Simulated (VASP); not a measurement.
# TiAgHg2 (P4/mmm) in VASP: single point with PBEsol

Aim: the single point of TiAgHg2 with PBEsol.

Program: VASP 6.6.1. These are calculated values, not measurements. Logs are shortened: lines on timing, memory, paths and dates and some standing lists are left out, and cuts for length are marked.

**1. The cell of the first run**

The structure is tetragonal, space group P4/mmm (No. 123). Conventional cell: a = 4.150 Å, b = 4.150 Å, c = 4.060 Å, α = 90.00°, β = 90.00°, γ = 90.00°. Within 3.8 Å of Ti (site symmetry 4/mmm) lie 8 Hg at 2.90 Å and 4 Ag at 2.93 Å. Within 3.8 Å of Ag (site symmetry 4/mmm) lie 8 Hg at 2.90 Å and 4 Ti at 2.93 Å. Within 3.8 Å of Hg (site symmetry mmm) lie 4 Ti at 2.90 Å and 4 Ag at 2.90 Å and 4 Hg at 2.93 Å.

**2. Single point, PBEsol**

File INCAR:

```
PREC     = Accurate       # precision mode
ENCUT    = 520            # plane-wave cutoff, eV
EDIFF    = 1E-7           # SCF threshold, eV
ISMEAR   = -1             # smearing method
SIGMA    = 0.03           # smearing width, eV
LREAL    = F              # projectors in reciprocal space
LASPH    = T              # aspherical terms in the spheres
NELM     = 80             # most SCF steps
ALGO     = Normal         # electronic algorithm
ISIF     = 2              # what is computed and relaxed
LWAVE    = F              # write WAVECAR
LCHARG   = T              # write CHGCAR
GGA      = PS             # functional
LELF     = T              # ELF
LVHAR    = T            
NBANDS   = 32             # bands
```

File KPOINTS:

```
regular mesh
0
Gamma
  8 8 8
```

File POSCAR:

```
TiAgHg2
1.0
    4.1500000000      0.0000000000      0.0000000000
    0.0000000000      4.1500000000      0.0000000000
    0.0000000000      0.0000000000      4.0600000000
Ti Ag Hg
1 1 2
Direct
    0.5000000000      0.5000000000      0.0000000000
    0.0000000000      0.0000000000      0.0000000000
    0.0000000000      0.5000000000      0.5000000000
    0.5000000000      0.0000000000      0.5000000000
```

Potentials or basis: VASP PAW PBE potentials, release 64 (Ti_sv, Ag, Hg).

On the command line:

```console
$ cat potpaw_PBE.64/Ti_sv/POTCAR potpaw_PBE.64/Ag/POTCAR potpaw_PBE.64/Hg/POTCAR > POTCAR
$ mpirun -np 1 vasp_std > vasp.out
```

OUTCAR:

```text
PREC = Accurate
   ENCUT = 520
   EDIFF = 1E-7
   ISMEAR = -1
   LREAL = F
   LASPH = T
   NELM = 80
   ISIF = 2
   GGA = PS

 ion  position               nearest neighbor table
   1  0.500  0.500  0.000-   3 2.90   4 2.90   3 2.90   4 2.90   4 2.90   4 2.90   3 2.90   3 2.90
                             2 2.93   2 2.93   2 2.93   2 2.93
   2  0.000  0.000  0.000-   3 2.90   4 2.90   3 2.90   4 2.90   3 2.90   3 2.90   4 2.90   4 2.90
                             1 2.93   1 2.93   1 2.93   1 2.93
   3  0.000  0.500  0.500-   1 2.90   2 2.90   1 2.90   2 2.90   2 2.90   2 2.90   1 2.90   1 2.90
                             4 2.93   4 2.93   4 2.93   4 2.93
   4  0.500  0.000  0.500-   1 2.90   2 2.90   1 2.90   2 2.90   1 2.90   1 2.90   2 2.90   2 2.90
                             3 2.93   3 2.93   3 2.93   3 2.93

  LATTYP: Found a simple tetragonal cell.
 ALAT       =     4.1500000000
 C/A-ratio  =     0.9783132530

  Lattice vectors:

 A1 = (   4.1500000000,   0.0000000000,   0.0000000000)
 A2 = (   0.0000000000,   4.1500000000,   0.0000000000)
 A3 = (   0.0000000000,   0.0000000000,   4.0600000000)

Analysis of symmetry for initial positions (statically):
=====================================================================
 Subroutine PRICEL returns:
 Original cell was already a primitive cell.

 Routine SETGRP: Setting up the symmetry group for a
 simple tetragonal supercell.

 Subroutine GETGRP returns: Found 16 space group operations
 (whereof 16 operations were pure point group operations)
 out of a pool of 16 trial point group operations.

The static configuration has the point symmetry D_4h.

Analysis of symmetry for dynamics (positions and initial velocities):
=====================================================================
 Subroutine PRICEL returns:
 Original cell was already a primitive cell.

 Routine SETGRP: Setting up the symmetry group for a
 simple tetragonal supercell.

 Subroutine GETGRP returns: Found 16 space group operations
 (whereof 16 operations were pure point group operations)
 out of a pool of 16 trial point group operations.

The dynamic configuration has the point symmetry D_4h.

 Subroutine INISYM returns: Found 16 space group operations
 (whereof 16 operations are pure point group operations),
 and found     1 'primitive' translations

----------------------------------------------------------------------------------------

                                     Primitive cell

  volume of cell :      69.9234

  direct lattice vectors                    reciprocal lattice vectors
     4.150000000  0.000000000  0.000000000     0.240963855  0.000000000  0.000000000
     0.000000000  4.150000000  0.000000000     0.000000000  0.240963855  0.000000000
     0.000000000  0.000000000  4.060000000     0.000000000  0.000000000  0.246305419

  length of vectors
     4.150000000  4.150000000  4.060000000     0.240963855  0.240963855  0.246305419

  position of ions in fractional coordinates (direct lattice)
     0.500000000  0.500000000  0.000000000
     0.000000000  0.000000000  0.000000000
     0.000000000  0.500000000  0.500000000
     0.500000000  0.000000000  0.500000000

  ion indices of the primitive-cell ions
   primitive index   ion index
                 1           1
                 2           2
                 3           3
                 4           4

----------------------------------------------------------------------------------------

 KPOINTS: regular mesh

Automatic generation of k-mesh.
 Grid dimensions read from file:
 generate k-points for:    8    8    8

 Generating k-lattice:

  Cartesian coordinates                     Fractional coordinates (reciprocal lattice)
     0.030120482  0.000000000  0.000000000     0.125000000  0.000000000  0.000000000
     0.000000000  0.030120482  0.000000000     0.000000000  0.125000000  0.000000000
     0.000000000  0.000000000  0.030788177     0.000000000  0.000000000  0.125000000

  Length of vectors
     0.030120482  0.030120482  0.030788177

  Shift w.r.t. Gamma in fractional coordinates (k-lattice)
     0.000000000  0.000000000  0.000000000

 Subroutine IBZKPT returns following result:
 ===========================================

 Found     75 irreducible k-points:

 Following reciprocal coordinates:
            Coordinates               Weight
  0.000000  0.000000  0.000000      1.000000
  0.125000  0.000000  0.000000      4.000000
  0.250000  0.000000  0.000000      4.000000
  0.375000  0.000000  0.000000      4.000000
  0.500000  0.000000  0.000000      2.000000
  0.125000  0.125000  0.000000      4.000000
[... 16 lines left out ...]
  0.375000  0.125000  0.125000     16.000000
  0.500000  0.125000  0.125000      8.000000
 [... further k-points ...]
   k-points           NKPTS =     75   k-points in BZ     NKDIM =     75   number of bands    NBANDS=     32
   number of dos      NEDOS =    301   number of ions     NIONS =      4
   total plane-waves  NPLWV =  30720
   dimension x,y,z NGX =    32 NGY =   32 NGZ =   30
   dimension x,y,z NGXF=    64 NGYF=   64 NGZF=   60
   ions per type =               1   1   2
   NGX,Y,Z   is equivalent  to a cutoff of  12.82, 12.82, 12.28 a.u.
   NGXF,Y,Z  is equivalent  to a cutoff of  25.64, 25.64, 24.57 a.u.
 SYSTEM =  unknown system
   PREC   = accura    normal or accurate (medium, high low for compatibility)
   ISTART =      0    job   : 0-new  1-cont  2-samecut
   ICHARG =      2    charge: 1-file 2-atom 10-const
   ISPIN  =      1    spin polarized calculation?
   LNONCOLLINEAR =      F non collinear calculations
   LSORBIT =      F    spin-orbit coupling
   LASPH  =      T    aspherical Exc in radial PAW
   ENCUT  =  520.0 eV  38.22 Ry    6.18 a.u.   7.72  7.72  7.55*2*pi/ulx,y,z
   NELM   =     80;   NELMIN=  2; NELMDL= -5     # of ELM steps
   EDIFF  = 0.1E-06   stopping-criterion for ELM
   LREAL  =      F    real-space projection
   EDIFFG = 0.1E-05   stopping-criterion for IOM
   NSW    =      0    number of steps for IOM
   IBRION =     -1    ionic relax: 0-MD 1-quasi-New 2-CG
   NFREE  =      0    steps in history (QN), initial steepest desc. (CG)
   ISIF   =      2    stress and relaxation
   ISYM   =      2    0-nonsym 1-usesym 2-fastsym
   POTIM  = 0.5000    time-step for ionic-motion
   TEBEG  =    0.0;   TEEND  =   0.0 temperature during run
   PSTRESS=    0.0 pullay stress
   NELECT =      47.0000    total number of electrons
   NUPDOWN=      -1.0000    fix difference up-down
   EMIN   =  10.00;   EMAX   =-10.00  energy-range for DOS
   EFERMI =   0.00;   METHOD = LEGACY
   ISMEAR =    -1;   SIGMA  =   0.03  broadening in eV -4-tet -1-fermi 0-gaus
   EFERMI_NEDOS =   21; number of points for ismear=-14 and -15
   IALGO  =     38    algorithm
   IMIX   =      4    mixing-type and parameters
     AMIX     =   0.40;   BMIX     =  1.00
     AMIX_MAG =   1.60;   BMIX_MAG =  1.00
  volume/ion in A,a.u.               =      17.48       117.97
  Fermi-wavevector in a.u.,A,eV,Ry     =   1.434058  2.709977 27.980684  2.056522
  Thomas-Fermi vector in A             =   2.553508
   LORBIT       =      0    0 simple, 1 ext, 2 COOP (PROOUT), +10 PAW based schemes
   GGA     = PS    functional components
   LHFCALC =     F    Hartree Fock is set to
   AEXX    =    0.0000 exact exchange contribution
   IVDW    =     0    specifies the selected vdW correction
   LEPSILON=     F    determine dielectric tensor
   LRPA    =     F    only Hartree local field effects (RPA)
 non-spin polarized calculation
  energy-cutoff  :      520.00
  volume of cell :       69.92
 maximum number of plane-waves:      1899
 NGX is ok and might be reduce to    32
   NGX = 15   NGY = 15   NGZ = 15

 number of electron      47.0000001 magnetization

 Free energy of the ion-electron system (eV)
  ---------------------------------------------------
  ext. energy  EPLUGINS =         0.00000000
  ---------------------------------------------------
  free energy    TOTEN  =       -12.51727401 eV

  energy without entropy =      -12.50283577  energy(sigma->0) =      -12.51005489

 E-fermi :   6.7517     XC(G=0): -12.3574

 val. band max:        6.7451223181   @ k =   0.3750   0.3750   0.2500
 cond. band min:       6.7641143041   @ k =   0.3750   0.0000   0.5000
 fundamental gap:      0.0189919859
 Fermi energy:         6.7517018447

 k-point     1 :       0.0000    0.0000    0.0000
  band No.  band energies     occupation
      1     -50.2980      2.00000
      2     -26.6814      2.00000
      3     -26.6814      2.00000
      4     -26.6253      2.00000
      5      -3.1890      2.00000
      6      -2.1119      2.00000
[... 24 lines left out ...]
     31      14.1399      0.00000
     32      15.3610      0.00000

 k-point     2 :       0.1250    0.0000    0.0000
  band No.  band energies     occupation
      1     -50.2979      2.00000
      2     -26.6831      2.00000
      3     -26.6814      2.00000
      4     -26.6256      2.00000
      5      -3.0172      2.00000
      6      -2.0230      2.00000
[... 24 lines left out ...]
     31      14.6049      0.00000
     32      15.2916      0.00000

 k-point     3 :       0.2500    0.0000    0.0000
  band No.  band energies     occupation
      1     -50.2977      2.00000
      2     -26.6874      2.00000
      3     -26.6817      2.00000
      4     -26.6261      2.00000
      5      -2.5196      2.00000
      6      -1.7742      2.00000
[... 24 lines left out ...]
     31      14.4175      0.00000
     32      14.7092      0.00000

 k-point     4 :       0.3750    0.0000    0.0000
  band No.  band energies     occupation
      1     -50.2976      2.00000
      2     -26.6917      2.00000
      3     -26.6819      2.00000
      4     -26.6266      2.00000
      5      -1.7998      2.00000
      6      -1.4202      2.00000
[... 654 lines left out ...]
     31      14.1357      0.00000
     32      14.6768      0.00000

 k-point    23 :       0.3750    0.1250    0.1250
  band No.  band energies     occupation
      1     -50.2974      2.00000
      2     -26.6911      2.00000
      3     -26.6834      2.00000
      4     -26.6285      2.00000
      5      -1.8088      2.00000
      6      -1.3855      2.00000
[... 24 lines left out ...]
     31      14.1035      0.00000
     32      14.7858      0.00000

 k-point    24 :       0.5000    0.1250    0.1250
  band No.  band energies     occupation
      1     -50.2974      2.00000
      2     -26.6927      2.00000
      3     -26.6835      2.00000
      4     -26.6287      2.00000
      5      -1.3895      2.00000
      6      -1.2353      2.00000
[... 24 lines left out ...]
     31      14.0961      0.00000
     32      14.9893      0.00000

 [... further k-points ...]
[... 5 lines left out ...]
  --------------------------------------------------------------------------------------
  -------------------------------------------------------------------------------------
  Total        3.8184618      3.8184618      2.9741990      0.0000000      0.0000000      0.0000000
  in kB       87.4937042     87.4937042     68.1488250      0.0000000      0.0000000      0.0000000
  external PRESSURE =      81.0454112 kB  Pullay stress =       0.0000000 kB

 VOLUME and BASIS-vectors are now :
 -----------------------------------------------------------------------------
  energy-cutoff  :      520.00
  volume of cell :       69.92
      direct lattice vectors                 reciprocal lattice vectors
     4.150000000  0.000000000  0.000000000     0.240963855  0.000000000  0.000000000
     0.000000000  4.150000000  0.000000000     0.000000000  0.240963855  0.000000000
     0.000000000  0.000000000  4.060000000     0.000000000  0.000000000  0.246305419

 POSITION                                       TOTAL-FORCE (eV/Angst)
 -----------------------------------------------------------------------------------
      2.07500      2.07500      0.00000         0.000000      0.000000      0.000000
      0.00000      0.00000      0.00000         0.000000      0.000000      0.000000
      0.00000      2.07500      2.03000         0.000000      0.000000      0.000000
      2.07500      0.00000      2.03000         0.000000      0.000000      0.000000
 -----------------------------------------------------------------------------------
    total drift:                                0.000000     -0.000000     -0.000000

  FREE ENERGIE OF THE ION-ELECTRON SYSTEM (eV)
  ---------------------------------------------------
  free  energy   TOTEN  =       -12.5172740142 eV

  energy  without entropy=      -12.5028357695  energy(sigma->0) =      -12.51005489
```

Run time: 99 s. Hardware: 1 thread of Intel Xeon Platinum 8259CL at 2.50GHz (Skylake/Cascade Lake), shared host; peak memory 0.3 GiB.

Results:

| Property | Result |
| --- | --- |
| Free energy | -12.5173 eV |
| Pressure | 8.1 GPa |

Stress tensor (GPa, compression positive):
```
8.75 0.00 0.00
0.00 8.75 0.00
0.00 0.00 6.81
```

Caveat: the PAW data sets were made with another functional, which shifts forces and pressure a little; spin-orbit coupling is left out, which moves the levels of the heavy elements.
